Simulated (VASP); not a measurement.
# BaSr3O4 in VASP: a series of runs

The runs below take BaSr3O4 through single point, with PBEsol.

Everything below comes from runs of VASP 6.6.1. Logs are shortened: lines on timing, memory, paths and dates and some standing lists are left out, and cuts for length are marked.

### 1 The cell of the first run

The structure is cubic, space group Pm-3m (No. 221). Conventional cell: a = 5.328 Å, b = 5.328 Å, c = 5.328 Å, α = 90.00°, β = 90.00°, γ = 90.00°. Within 3.5 Å of Ba (site symmetry m-3m) lie 6 O at 2.66 Å. Within 3.5 Å of Sr (site symmetry 4/mmm) lie 6 O at 2.66 Å. Within 3.5 Å of O (site symmetry 4/mmm) lie 2 Ba at 2.66 Å and 4 Sr at 2.66 Å. Within 3.5 Å of O (site symmetry m-3m) lie 6 Sr at 2.66 Å.

### 2 Single point, PBEsol

Contents of INCAR:

```
  ALGO = Normal
  EDIFF = 1E-6
  ENCUT = 520
  GGA = PS
  ISIF = 2
  ISMEAR = 0
  LASPH = T
  LCHARG = F
  LREAL = F
  LWAVE = F
  NBANDS = 42
  NELM = 60
  PREC = Accurate
  SIGMA = 0.01
```

Contents of KPOINTS:

```
k-points
0
Gamma
  4 4 4
```

Contents of POSCAR:

```
BaSr3O4
1.0
    5.3276950000      0.0000000000      0.0000000000
    0.0000000000      5.3276950000      0.0000000000
    0.0000000000      0.0000000000      5.3276950000
Ba Sr O
1 3 4
Direct
    0.5000000000      0.5000000000      0.5000000000
    0.5000000000      0.0000000000      0.0000000000
    0.0000000000      0.5000000000      0.0000000000
    0.0000000000      0.0000000000      0.5000000000
    0.0000000000      0.5000000000      0.5000000000
    0.5000000000      0.0000000000      0.5000000000
    0.5000000000      0.5000000000      0.0000000000
    0.0000000000      0.0000000000      0.0000000000
```

Potentials or basis: VASP PAW PBE potentials, release 64 (Ba_sv, Sr_sv, O).

Run with:

```console
$ cat potpaw_PBE.64/Ba_sv/POTCAR potpaw_PBE.64/Sr_sv/POTCAR potpaw_PBE.64/O/POTCAR > POTCAR
$ mpirun -np 1 vasp_std > vasp.out
```

OUTCAR:

```text
EDIFF = 1E-6
   ENCUT = 520
   GGA = PS
   ISIF = 2
   ISMEAR = 0
   LASPH = T
   LREAL = F
   NELM = 60
   PREC = Accurate

 ion  position               nearest neighbor table
   1  0.500  0.500  0.500-   5 2.66   6 2.66   7 2.66   7 2.66   6 2.66   5 2.66   2 3.77   3 3.77
                             2 3.77   2 3.77   4 3.77   3 3.77   2 3.77   3 3.77   4 3.77   4 3.77
   2  0.500  0.000  0.000-   6 2.66   7 2.66   8 2.66   6 2.66   7 2.66   8 2.66   1 3.77   4 3.77
                             1 3.77   1 3.77   3 3.77   3 3.77   1 3.77   3 3.77   4 3.77   4 3.77
   3  0.000  0.500  0.000-   5 2.66   7 2.66   8 2.66   5 2.66   8 2.66   7 2.66   1 3.77   4 3.77
                             1 3.77   2 3.77   4 3.77   2 3.77   4 3.77   1 3.77   2 3.77   4 3.77
   4  0.000  0.000  0.500-   5 2.66   6 2.66   8 2.66   8 2.66   5 2.66   6 2.66   2 3.77   3 3.77
                             1 3.77   1 3.77   3 3.77   2 3.77   3 3.77   1 3.77   2 3.77   3 3.77
   5  0.000  0.500  0.500-   1 2.66   3 2.66   4 2.66   3 2.66   4 2.66   1 2.66
   6  0.500  0.000  0.500-   1 2.66   2 2.66   4 2.66   2 2.66   1 2.66   4 2.66
   7  0.500  0.500  0.000-   1 2.66   2 2.66   3 2.66   1 2.66   2 2.66   3 2.66
   8  0.000  0.000  0.000-   2 2.66   3 2.66   4 2.66   4 2.66   3 2.66   2 2.66

  LATTYP: Found a simple cubic cell.
 ALAT       =     5.3276950000

  Lattice vectors:

 A1 = (   5.3276950000,   0.0000000000,   0.0000000000)
 A2 = (   0.0000000000,   5.3276950000,   0.0000000000)
 A3 = (   0.0000000000,   0.0000000000,   5.3276950000)

Analysis of symmetry for initial positions (statically):
=====================================================================
 Subroutine PRICEL returns:
 Original cell was already a primitive cell.

 Routine SETGRP: Setting up the symmetry group for a
 simple cubic supercell.

 Subroutine GETGRP returns: Found 48 space group operations
 (whereof 48 operations were pure point group operations)
 out of a pool of 48 trial point group operations.

The static configuration has the point symmetry O_h .

Analysis of symmetry for dynamics (positions and initial velocities):
=====================================================================
 Subroutine PRICEL returns:
 Original cell was already a primitive cell.

 Routine SETGRP: Setting up the symmetry group for a
 simple cubic supercell.

 Subroutine GETGRP returns: Found 48 space group operations
 (whereof 48 operations were pure point group operations)
 out of a pool of 48 trial point group operations.

The dynamic configuration has the point symmetry O_h .

 Subroutine INISYM returns: Found 48 space group operations
 (whereof 48 operations are pure point group operations),
 and found     1 'primitive' translations

----------------------------------------------------------------------------------------

                                     Primitive cell

  volume of cell :     151.2231

  direct lattice vectors                    reciprocal lattice vectors
     5.327695000  0.000000000  0.000000000     0.187698432  0.000000000  0.000000000
     0.000000000  5.327695000  0.000000000     0.000000000  0.187698432  0.000000000
     0.000000000  0.000000000  5.327695000     0.000000000  0.000000000  0.187698432

  length of vectors
     5.327695000  5.327695000  5.327695000     0.187698432  0.187698432  0.187698432

  position of ions in fractional coordinates (direct lattice)
     0.500000000  0.500000000  0.500000000
     0.500000000  0.000000000  0.000000000
     0.000000000  0.500000000  0.000000000
     0.000000000  0.000000000  0.500000000
     0.000000000  0.500000000  0.500000000
     0.500000000  0.000000000  0.500000000
     0.500000000  0.500000000  0.000000000
     0.000000000  0.000000000  0.000000000

  ion indices of the primitive-cell ions
   primitive index   ion index
                 1           1
                 2           2
                 3           3
                 4           4
                 5           5
                 6           6
                 7           7
                 8           8

----------------------------------------------------------------------------------------

 KPOINTS: k-points

Automatic generation of k-mesh.
 Grid dimensions read from file:
 generate k-points for:    4    4    4

 Generating k-lattice:

  Cartesian coordinates                     Fractional coordinates (reciprocal lattice)
     0.046924608  0.000000000  0.000000000     0.250000000  0.000000000  0.000000000
     0.000000000  0.046924608  0.000000000     0.000000000  0.250000000  0.000000000
     0.000000000  0.000000000  0.046924608     0.000000000  0.000000000  0.250000000

  Length of vectors
     0.046924608  0.046924608  0.046924608

  Shift w.r.t. Gamma in fractional coordinates (k-lattice)
     0.000000000  0.000000000  0.000000000

 Subroutine IBZKPT returns following result:
 ===========================================

 Found     10 irreducible k-points:

 Following reciprocal coordinates:
            Coordinates               Weight
  0.000000  0.000000  0.000000      1.000000
  0.250000  0.000000  0.000000      6.000000
  0.500000  0.000000  0.000000      3.000000
  0.250000  0.250000  0.000000     12.000000
  0.500000  0.250000  0.000000     12.000000
  0.500000  0.500000  0.000000      3.000000
  0.250000  0.250000  0.250000      8.000000
  0.500000  0.250000  0.250000     12.000000
  0.500000  0.500000  0.250000      6.000000
  0.500000  0.500000  0.500000      1.000000
   k-points           NKPTS =     10   k-points in BZ     NKDIM =     10   number of bands    NBANDS=     42
   number of dos      NEDOS =    301   number of ions     NIONS =      8
   total plane-waves  NPLWV =  64000
   dimension x,y,z NGX =    40 NGY =   40 NGZ =   40
   dimension x,y,z NGXF=    80 NGYF=   80 NGZF=   80
   ions per type =               1   3   4
   NGX,Y,Z   is equivalent  to a cutoff of  12.48, 12.48, 12.48 a.u.
   NGXF,Y,Z  is equivalent  to a cutoff of  24.96, 24.96, 24.96 a.u.
 SYSTEM =  unknown system
   PREC   = accura    normal or accurate (medium, high low for compatibility)
   ISTART =      0    job   : 0-new  1-cont  2-samecut
   ICHARG =      2    charge: 1-file 2-atom 10-const
   ISPIN  =      1    spin polarized calculation?
   LNONCOLLINEAR =      F non collinear calculations
   LSORBIT =      F    spin-orbit coupling
   LASPH  =      T    aspherical Exc in radial PAW
   ENCUT  =  520.0 eV  38.22 Ry    6.18 a.u.   9.91  9.91  9.91*2*pi/ulx,y,z
   NELM   =     60;   NELMIN=  2; NELMDL= -5     # of ELM steps
   EDIFF  = 0.1E-05   stopping-criterion for ELM
   LREAL  =      F    real-space projection
   EDIFFG = 0.1E-04   stopping-criterion for IOM
   NSW    =      0    number of steps for IOM
   IBRION =     -1    ionic relax: 0-MD 1-quasi-New 2-CG
   NFREE  =      0    steps in history (QN), initial steepest desc. (CG)
   ISIF   =      2    stress and relaxation
   ISYM   =      2    0-nonsym 1-usesym 2-fastsym
   POTIM  = 0.5000    time-step for ionic-motion
   TEBEG  =    0.0;   TEEND  =   0.0 temperature during run
   PSTRESS=    0.0 pullay stress
   NELECT =      64.0000    total number of electrons
   NUPDOWN=      -1.0000    fix difference up-down
   EMIN   =  10.00;   EMAX   =-10.00  energy-range for DOS
   EFERMI =   0.00;   METHOD = LEGACY
   ISMEAR =     0;   SIGMA  =   0.01  broadening in eV -4-tet -1-fermi 0-gaus
   EFERMI_NEDOS =   21; number of points for ismear=-14 and -15
   IALGO  =     38    algorithm
   IMIX   =      4    mixing-type and parameters
     AMIX     =   0.40;   BMIX     =  1.00
     AMIX_MAG =   1.60;   BMIX_MAG =  1.00
  volume/ion in A,a.u.               =      18.90       127.56
  Fermi-wavevector in a.u.,A,eV,Ry     =   1.229123  2.322706 20.554923  1.510744
  Thomas-Fermi vector in A             =   2.364023
   LORBIT       =      0    0 simple, 1 ext, 2 COOP (PROOUT), +10 PAW based schemes
   GGA     = PS    functional components
   LHFCALC =     F    Hartree Fock is set to
   AEXX    =    0.0000 exact exchange contribution
   IVDW    =     0    specifies the selected vdW correction
   LEPSILON=     F    determine dielectric tensor
   LRPA    =     F    only Hartree local field effects (RPA)
 non-spin polarized calculation
 Gauss-broadening in eV      SIGMA  =   0.01
  energy-cutoff  :      520.00
  volume of cell :      151.22
 maximum number of plane-waves:      4092
 NGX is ok and might be reduce to    40
   NGX = 19   NGY = 19   NGZ = 19

 number of electron      63.9999975 magnetization

 Free energy of the ion-electron system (eV)
  ---------------------------------------------------
  ext. energy  EPLUGINS =         0.00000000
  ---------------------------------------------------
  free energy    TOTEN  =       -49.87982415 eV

  energy without entropy =      -49.87982415  energy(sigma->0) =      -49.87982415

 E-fermi :   1.8812     XC(G=0):  -9.9362

 val. band max:        1.7491135420   @ k =   0.0000   0.0000   0.0000
 cond. band min:       4.1660037722   @ k =   0.0000   0.0000   0.0000
 fundamental gap:      2.4168902302
 Fermi energy:         1.8811618961

 k-point     1 :       0.0000    0.0000    0.0000
  band No.  band energies     occupation
      1     -31.4694      2.00000
      2     -31.3832      2.00000
      3     -31.3832      2.00000
      4     -23.2882      2.00000
      5     -13.8420      2.00000
      6     -13.8420      2.00000
[... 34 lines left out ...]
     41       8.1377      0.00000
     42       8.4548      0.00000

 k-point     2 :       0.2500    0.0000    0.0000
  band No.  band energies     occupation
      1     -31.4580      2.00000
      2     -31.3938      2.00000
      3     -31.3827      2.00000
      4     -23.2847      2.00000
      5     -14.2711      2.00000
      6     -14.1377      2.00000
[... 349 lines left out ...]
     41       9.0898      0.00000
     42       9.2801      0.00000

 k-point    10 :       0.5000    0.5000    0.5000
  band No.  band energies     occupation
      1     -31.4092      2.00000
      2     -31.4092      2.00000
      3     -31.4092      2.00000
      4     -23.2579      2.00000
      5     -15.1419      2.00000
      6     -14.9233      2.00000
[... 34 lines left out ...]
     41       9.3703      0.00000
     42       9.3889      0.00000

------------------------ aborting loop because EDIFF is reached ----------------------------------------

  FORCE on cell =-STRESS in cart. coord.  units (eV):
  Direction    XX          YY          ZZ          XY          YZ          ZX
  --------------------------------------------------------------------------------------
  -------------------------------------------------------------------------------------
  Total       -3.1449157     -3.1449157     -3.1449157      0.0000000      0.0000000      0.0000000
  in kB      -33.3197347    -33.3197347    -33.3197347      0.0000000      0.0000000      0.0000000
  external PRESSURE =     -33.3197347 kB  Pullay stress =       0.0000000 kB

 VOLUME and BASIS-vectors are now :
 -----------------------------------------------------------------------------
  energy-cutoff  :      520.00
  volume of cell :      151.22
      direct lattice vectors                 reciprocal lattice vectors
     5.327695000  0.000000000  0.000000000     0.187698432  0.000000000  0.000000000
     0.000000000  5.327695000  0.000000000     0.000000000  0.187698432  0.000000000
     0.000000000  0.000000000  5.327695000     0.000000000  0.000000000  0.187698432

 POSITION                                       TOTAL-FORCE (eV/Angst)
 -----------------------------------------------------------------------------------
      2.66385      2.66385      2.66385         0.000000      0.000000      0.000000
      2.66385      0.00000      0.00000         0.000000      0.000000      0.000000
      0.00000      2.66385      0.00000         0.000000      0.000000      0.000000
      0.00000      0.00000      2.66385         0.000000      0.000000      0.000000
      0.00000      2.66385      2.66385         0.000000      0.000000      0.000000
      2.66385      0.00000      2.66385         0.000000      0.000000      0.000000
      2.66385      2.66385      0.00000         0.000000      0.000000      0.000000
      0.00000      0.00000      0.00000         0.000000      0.000000      0.000000
 -----------------------------------------------------------------------------------
    total drift:                                0.000000      0.000000     -0.000000

  FREE ENERGIE OF THE ION-ELECTRON SYSTEM (eV)
  ---------------------------------------------------
  free  energy   TOTEN  =       -49.8798241450 eV

  energy  without entropy=      -49.8798241450  energy(sigma->0) =      -49.87982415
```

It took 1.9 min on 1 thread of Intel Xeon 8259CL, shared host; peak memory 0.27 GiB.

Results:

| Quantity | Value |
| --- | --- |
| Free energy | -49.8798 eV |
| Pressure | -3.3 GPa |
| Band gap on the k mesh | 2.42 eV |

Caveat: the cell stands under tension; the PAW data sets were made with another functional, which shifts forces and pressure a little; spin-orbit coupling is left out, which moves the levels of the heavy elements. A k mesh can miss the band edges.

### 3 Single point, PBEsol

Contents of INCAR:

```
ALGO = Normal ; EDIFF = 1E-6
ENCUT = 520 ; GGA = PS
ISIF = 2 ; ISMEAR = 0
LASPH = T ; LCHARG = F
LREAL = F ; LWAVE = F
NBANDS = 42 ; NELM = 100
PREC = Accurate ; SIGMA = 0.01
```

KPOINTS is that of step 2.

Changes to POSCAR since step 2:

```diff
@@ -13,3 +13,3 @@
     0.0000000000      0.5000000000      0.5000000000
-    0.5000000000      0.0000000000      0.5000000000
+    0.5000000000      0.0000000000      0.5018769843
     0.5000000000      0.5000000000      0.0000000000
```

Potentials or basis: VASP PAW PBE potentials, release 64 (Ba_sv, Sr_sv, O).

Run with:

```console
$ cat potpaw_PBE.64/Ba_sv/POTCAR potpaw_PBE.64/Sr_sv/POTCAR potpaw_PBE.64/O/POTCAR > POTCAR
$ mpirun -np 1 vasp_std > vasp.out
```

Wall time 3.9 min (1 thread of Intel Xeon 8259CL, shared host); peak memory 0.34 GiB.

The run converged. Its results:

```
Free energy            : -49.8798 eV
Pressure               : -3.3 GPa
Largest force          : 0.011 eV/Å
Band gap on the k mesh : 2.42 eV
```

Forces on the atoms (eV/Å):
```
Ba   0.000  0.000  0.002
Sr   0.000  0.000 -0.010
Sr   0.000  0.000 -0.003
Sr   0.000  0.000  0.011
O    0.000  0.000 -0.003
O    0.000  0.000 -0.011
O    0.000  0.000  0.005
O    0.000  0.000  0.009
```

Levels at points of the mesh, in eV from the valence-band top:
| k point | band 28 | band 29 | band 30 | band 31 | band 32 | band 33 | band 34 | band 35 | band 36 | band 37 |
| --- | --- | --- | --- | --- | --- | --- | --- | --- | --- | --- |
| (0.00, 0.00, 0.00) | -0.60 | -0.60 | 0.00 | 0.00 | 0.00 | 2.42 | 2.42 | 2.42 | 2.86 | 5.24 |
| (0.50, 0.00, 0.00) | -0.85 | -0.75 | -0.75 | -0.08 | -0.08 | 3.38 | 3.58 | 4.64 | 4.93 | 4.93 |
| (0.00, 0.50, 0.00) | -0.85 | -0.75 | -0.75 | -0.08 | -0.08 | 3.38 | 3.58 | 4.64 | 4.93 | 4.93 |
| (0.00, 0.00, 0.50) | -0.85 | -0.75 | -0.75 | -0.08 | -0.08 | 3.38 | 3.58 | 4.64 | 4.93 | 4.93 |
| (0.50, 0.50, 0.00) | -1.43 | -1.09 | -1.06 | -1.06 | -0.15 | 5.09 | 5.09 | 5.10 | 5.35 | 5.55 |
| (0.00, 0.50, 0.50) | -1.43 | -1.09 | -1.06 | -1.05 | -0.15 | 5.08 | 5.09 | 5.11 | 5.35 | 5.55 |
| (0.50, 0.00, 0.50) | -1.43 | -1.09 | -1.06 | -1.06 | -0.15 | 5.09 | 5.09 | 5.10 | 5.35 | 5.55 |
| (0.50, 0.50, 0.50) | -1.58 | -1.58 | -1.52 | -1.52 | -1.52 | 5.40 | 5.40 | 5.40 | 5.52 | 6.76 |

Caveat: the cell stands under tension; the PAW data sets were made with another functional, which shifts forces and pressure a little; spin-orbit coupling is left out, which moves the levels of the heavy elements. A k mesh can miss the band edges.
